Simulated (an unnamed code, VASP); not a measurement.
# GeSe in two plane-wave programs, part 2 of 2

Aim: how closely do two programs agree when they are given the same cell, functional and k mesh? Of the first pair: The structure shown is the start of the unnamed-code relaxation below; VASP solves that cell, so the two are compared at the walk's first step.

VASP 6.6.1 and the unnamed code.

So far: Set-up; the unnamed code: relaxation, PBE with D3(BJ); VASP: single point, PBE with D3(BJ), start cell, pair 1.

### 3. VASP: single point, PBE with D3(BJ), start cell, pair 1 (continued)

Level of this step: PBE with D3(BJ); plane waves and PAW (Ge_d, Se) (VASP).

Numbers of over 12 decimals in the logs are rounded to 6 here.

From OUTCAR (step 3):

```text
ion  position               nearest neighbor table
   1  0.126  0.750  0.894-   6 2.58   8 2.61   8 2.61
   2  0.626  0.750  0.606-   5 2.58   7 2.61   7 2.61
   3  0.374  0.250  0.394-   8 2.58   6 2.61   6 2.61
   4  0.874  0.250  0.106-   7 2.58   5 2.61   5 2.61
   5  0.856  0.750  0.504-   2 2.58   4 2.61   4 2.61
   6  0.356  0.750  0.996-   1 2.58   3 2.61   3 2.61
   7  0.644  0.250  0.004-   4 2.58   2 2.61   2 2.61
   8  0.144  0.250  0.496-   3 2.58   1 2.61   1 2.61

  LATTYP: Found a simple orthorhombic cell.
 ALAT       =     3.9470940000
 B/A-ratio  =     1.0775076550
 C/A-ratio  =     2.7952068028

 Subroutine GETGRP returns: Found  8 space group operations
 (whereof  2 operations were pure point group operations)

The static configuration has the point symmetry S_2 .
 The point group associated with its full space group is D_2h.

 Found     75 irreducible k-points:

   k-points           NKPTS =     75   k-points in BZ     NKDIM =     75   number of bands    NBANDS=     49

   dimension x,y,z NGX =    80 NGY =   28 NGZ =   28
   dimension x,y,z NGXF=   160 NGYF=   56 NGZF=   56

   ENCUT  =  410.0 eV  30.13 Ry    5.49 a.u.  18.22  6.52  7.02*2*pi/ulx,y,z

   NELECT =      80.0000    total number of electrons

 k-points in reciprocal lattice and weights: Automatic mesh
   0.00000000  0.00000000  0.00000000       0.004
   0.25000000  0.00000000  0.00000000       0.008
   0.50000000  0.00000000  0.00000000       0.004
   0.00000000  0.12500000  0.00000000       0.008
   0.25000000  0.12500000  0.00000000       0.016
   0.50000000  0.12500000  0.00000000       0.008
   0.00000000  0.25000000  0.00000000       0.008
   0.25000000  0.25000000  0.00000000       0.016
   0.50000000  0.25000000  0.00000000       0.008
[...]
0.25000000  0.50000000  0.50000000       0.008
   0.50000000  0.50000000  0.50000000       0.004

 average (electrostatic) potential at core
       1 -74.9735       2 -74.9735       3 -74.9735       4 -74.9735       5 -54.0140
       6 -54.0140       7 -54.0140       8 -54.0140

 E-fermi :   4.6118

 k-point     1 :       0.0000    0.0000    0.0000
  band No.  band energies     occupation
    ...
     36       2.5592      2.00000
     37       2.6523      2.00000
     38       3.0370      2.00000
     39       3.5852      2.00000
     40       3.9606      2.00000
     41       4.9008      0.00000
     42       6.9320      0.00000
     43       7.0213      0.00000
     44       7.0323      0.00000
     45       7.4005      0.00000
    ...

 k-point     2 :       0.2500    0.0000    0.0000
  band No.  band energies     occupation
    ...
     36       2.4606      2.00000
     37       2.5684      2.00000
     38       2.5853      2.00000
     39       3.7084      2.00000
     40       3.9434      2.00000
     41       5.5716      0.00000
     42       6.7657      0.00000
     43       6.7940      0.00000
     44       7.1952      0.00000
     45       7.5539      0.00000
    ...

 k-point     3 :       0.5000    0.0000    0.0000
  band No.  band energies     occupation
    ...
     36       2.3189      2.00000
     37       2.3511      2.00000
     38       2.3511      2.00000
     39       3.8572      2.00000
     40       3.8572      2.00000
     41       6.6402      0.00000
     42       6.6402      0.00000
     43       6.6928      0.00000
     44       6.6928      0.00000
     45       7.7504      0.00000
    ...

 Edisp (eV)   -2.86624

  Total       0.45888     0.97613     2.43743     0.00000     0.00000     0.00000
  in kB       3.96956     8.44402    21.08508     0.00000     0.00000     0.00000
  external pressure =       11.17 kB  Pullay stress =        0.00 kB

  energy-cutoff  :      410.00
  volume of cell :      185.21
      direct lattice vectors                 reciprocal lattice vectors
    11.032944000  0.000000000  0.000000000     0.090637639  0.000000000  0.000000000
     0.000000000  3.947094000  0.000000000     0.000000000  0.253350946  0.000000000
     0.000000000  0.000000000  4.253024000     0.000000000  0.000000000  0.235126818

 POSITION                                       TOTAL-FORCE (eV/Angst)
 -----------------------------------------------------------------------------------
      1.38486      2.96032      3.80179        -0.039567      0.000000      0.061964
      6.90134      2.96032      2.57775        -0.039567      0.000000     -0.061964
      4.13161      0.98677      1.67528         0.039567      0.000000      0.061964
      9.64808      0.98677      0.45123         0.039567      0.000000     -0.061964
      9.44119      2.96032      2.14251         0.023431      0.000000      0.059874
      3.92472      2.96032      4.23703         0.023431      0.000000     -0.059874
      7.10823      0.98677      0.01599        -0.023431      0.000000      0.059874
      1.59176      0.98677      2.11052        -0.023431      0.000000     -0.059874
 -----------------------------------------------------------------------------------
    total drift:                                0.000006     -0.000072     -0.000836

  FREE ENERGIE OF THE ION-ELECTRON SYSTEM (eV)
  ---------------------------------------------------
  free  energy   TOTEN  =       -36.6781535132 eV

  energy  without entropy=      -36.6781535132  energy(sigma->0) =      -36.67815351

 total charge
# of ion       s       p       d       tot
------------------------------------------
    1        1.318   0.786  10.022  12.126
    2        1.318   0.786  10.022  12.126
    3        1.318   0.786  10.022  12.126
    4        1.318   0.786  10.022  12.126
    5        1.475   2.310   0.034   3.818
    6        1.475   2.310   0.034   3.818
    7        1.475   2.310   0.034   3.818
    8        1.475   2.310   0.034   3.818
--------------------------------------------------
tot         11.172  12.383  40.224  63.779

[... 3 further parts left out ...]
```

The run ends at a pressure of 1.12 GPa, with forces up to 0.074 eV/Å.

### 4. Differences

Known differences besides the potentials themselves: the data sets hold 120 valence electrons in the unnamed code (on its PAW soft_1 files) and 80 in VASP; the cutoff is 420 eV in the unnamed code and 410 eV in VASP. Total energies have different zeros and are not compared.

Forces (eV/Å; atoms numbered as in POSCAR):

```tsv
atom	unnamed code x, y, z	VASP x, y, z
Ge1	-0.025, 0.000, 0.052	-0.040, 0.000, 0.062
Ge2	-0.025, 0.000, -0.052	-0.040, 0.000, -0.062
Ge3	0.025, 0.000, 0.052	0.040, 0.000, 0.062
Ge4	0.025, 0.000, -0.052	0.040, 0.000, -0.062
Se5	0.014, 0.000, 0.050	0.023, 0.000, 0.060
Se6	0.014, 0.000, -0.050	0.023, 0.000, -0.060
Se7	-0.014, 0.000, 0.050	-0.023, 0.000, 0.060
Se8	-0.014, 0.000, -0.050	-0.023, 0.000, -0.060
```

The forces differ by 9.2 meV/Å r.m.s., which is 22.9 % of the r.m.s. force of 0.040 eV/Å (both taken over all components).

### 5. The unnamed code: relaxation, PBE with D3(BJ)

This run makes the geometry at which the two programs are then compared. The cell compared in this pair holds 186.89 Å³, against 185.21 Å³ for the pair before.

The structure compared here is the end of the unnamed-code relaxation.

This is the run of step 2 again, met here at its other cell.

### 6. VASP: single point, PBE with D3(BJ), cell relaxed in part, pair 2

The same cell, functional, mesh and smearing now go to VASP, with its own data sets.

Contents of INCAR:

```
SYSTEM = GeSe
PREC = Accurate
ENCUT = 500
EDIFF = 1E-06
NELM = 120
ISMEAR = 0
SIGMA = 0.02
LREAL = .FALSE.
ALGO = Normal
GGA = PE
IVDW = 12
NBANDS = 49
LORBIT = 11
LWAVE = .FALSE.
LCHARG = .FALSE.
ISIF = 2
LASPH = .TRUE.
GGA_COMPAT = .FALSE.
EFERMI = MIDGAP
KPAR = 2
```

Contents of POSCAR:

```
GeSe
1.0
   11.0576597917      0.0000000000      0.0000000000
    0.0000000000      3.9738958797      0.0000000000
    0.0000000000      0.0000000000      4.2530244423
Ge Se
4 4
Direct
    0.1264037165      0.7500000000      0.8965730184
    0.6264037165      0.7500000000      0.6034269816
    0.3735962835      0.2500000000      0.3965730184
    0.8735962835      0.2500000000      0.1034269816
    0.8561809345      0.7500000000      0.5043363771
    0.3561809345      0.7500000000      0.9956636229
    0.6438190655      0.2500000000      0.0043363771
    0.1438190655      0.2500000000      0.4956636229
```

Contents of KPOINTS:

```
Automatic mesh
0
Gamma
4 8 8
0 0 0
```

The projector-augmented-wave data sets are Ge_d and Se (PBE family, release 64).

The run is started by

```bash
$ mpirun -np 2 vasp_std
```

What it wrote:

```text
[... set-up lines as in an earlier step ...]
 entering main loop
       N       E                     dE             d eps       ncg     rms          rms(c)
DAV:   1     0.898814244099E+03    0.89881E+03   -0.35654E+04  9353   0.337E+03
DAV:   2     0.143628868490E+03   -0.75519E+03   -0.72448E+03  7358   0.949E+02
DAV:   3    -0.205125210384E+02   -0.16414E+03   -0.15685E+03  8438   0.224E+02
DAV:   4    -0.337680357720E+02   -0.13256E+02   -0.13036E+02  8794   0.701E+01
[...]
DAV:  11    -0.338253839723E+02   -0.33121E-04   -0.69691E-05  9680   0.547E-02    0.128E-02
DAV:  12    -0.338253781639E+02    0.58084E-05   -0.14177E-05  7572   0.189E-02    0.326E-03
DAV:  13    -0.338253785172E+02   -0.35327E-06   -0.26911E-06  6643   0.923E-03
   1 F= -.36687166E+02 E0= -.36687166E+02  d E =-.240282E-93
```

Hardware: 2 MPI ranks of AMD EPYC 9R45 (Zen 5), shared host.

Parts of OUTCAR (step 6):

```text
 Edisp (eV)   -2.86179

  Total       0.02979     0.00422     1.55378     0.00000     0.00000     0.00000
  in kB       0.25536     0.03621    13.32058     0.00000     0.00000     0.00000
  external pressure =        4.54 kB  Pullay stress =        0.00 kB

 POSITION                                       TOTAL-FORCE (eV/Angst)
 -----------------------------------------------------------------------------------
      1.39773      2.98042      3.81315        -0.013047     -0.000000      0.010572
      6.92656      2.98042      2.56639        -0.013047      0.000000     -0.010572
      4.13110      0.99347      1.68663         0.013047      0.000000      0.010572
      9.65993      0.99347      0.43988         0.013047     -0.000000     -0.010572
      9.46736      2.98042      2.14495         0.009506     -0.000000      0.009860
      3.93853      2.98042      4.23458         0.009506     -0.000000     -0.009860
      7.11913      0.99347      0.01844        -0.009506     -0.000000      0.009860
      1.59030      0.99347      2.10807        -0.009506     -0.000000     -0.009860
 -----------------------------------------------------------------------------------
    total drift:                                0.000000     -0.000000     -0.000000

  FREE ENERGIE OF THE ION-ELECTRON SYSTEM (eV)
  ---------------------------------------------------
  free  energy   TOTEN  =       -36.6871663668 eV

  energy  without entropy=      -36.6871663668  energy(sigma->0) =      -36.68716637

[... 1 part as in an earlier step ...]

[... 2 further parts left out ...]
[key lines of the parts left out:]
E-fermi :   4.5276
```

The run ends at a pressure of 0.45 GPa, with forces up to 0.017 eV/Å.

### 7. Comparison

What differs besides the data sets and the points named for the pairs above, as far as they apply: the data sets hold 120 valence electrons in the unnamed code (on its PAW soft_1 files) and 80 in VASP; the cutoff is 420 eV in the unnamed code and 500 eV in VASP; the unnamed code's pressure holds a Pulay correction, VASP's none. Total energies have different zeros and are not compared.

Compared:

```tsv
quantity	unnamed code	VASP	difference
pressure (GPa)	0.44	0.45	-0.01
gap on the k mesh (eV)	0.581	0.575	+0.005
```

The largest component of a force difference here is 14 meV/Å. A gap on the mesh is an upper bound, since the band edges may lie between its points.

### 8. Summary of results

| Item | Value |
| --- | --- |
| r.m.s. force difference (single point, PBE with D3(BJ), start cell, pair 1) | 9.2 meV/Å |
| difference in gap on the k mesh (single point, PBE with D3(BJ), cell relaxed in part, pair 2) | 0.0053 eV |
| r.m.s. force difference (single point, PBE with D3(BJ), cell relaxed in part, pair 2) | 9.0 meV/Å |

**Reading.** The r.m.s. force difference is 9.2 meV/Å (single point, PBE with D3(BJ), start cell, pair 1), within the 12 meV/Å picked in this series as the mark of a large difference. The data sets hold unlike numbers of valence electrons (120 in the unnamed code and 80 in VASP), so part of the differences may come from the potentials. Such differences can come from data sets, numerical settings and the points named under the comparisons, not from the functional's error against experiment.

[Lines on the potential files, build, host, timing and source positions are cut from VASP's logs without a mark.]

[Logs are printed without paths, hosts, clocks, repeated set-up lines and the standing remarks that a program may print on its own settings, such as how far it seeks lower states.]

[Hosts, paths, dates, database ids (printed as entryN), source tags and the programs' standing remarks are cut or masked in the printed files.]

[VASP runs that did not converge can be left out without a line of their own.]
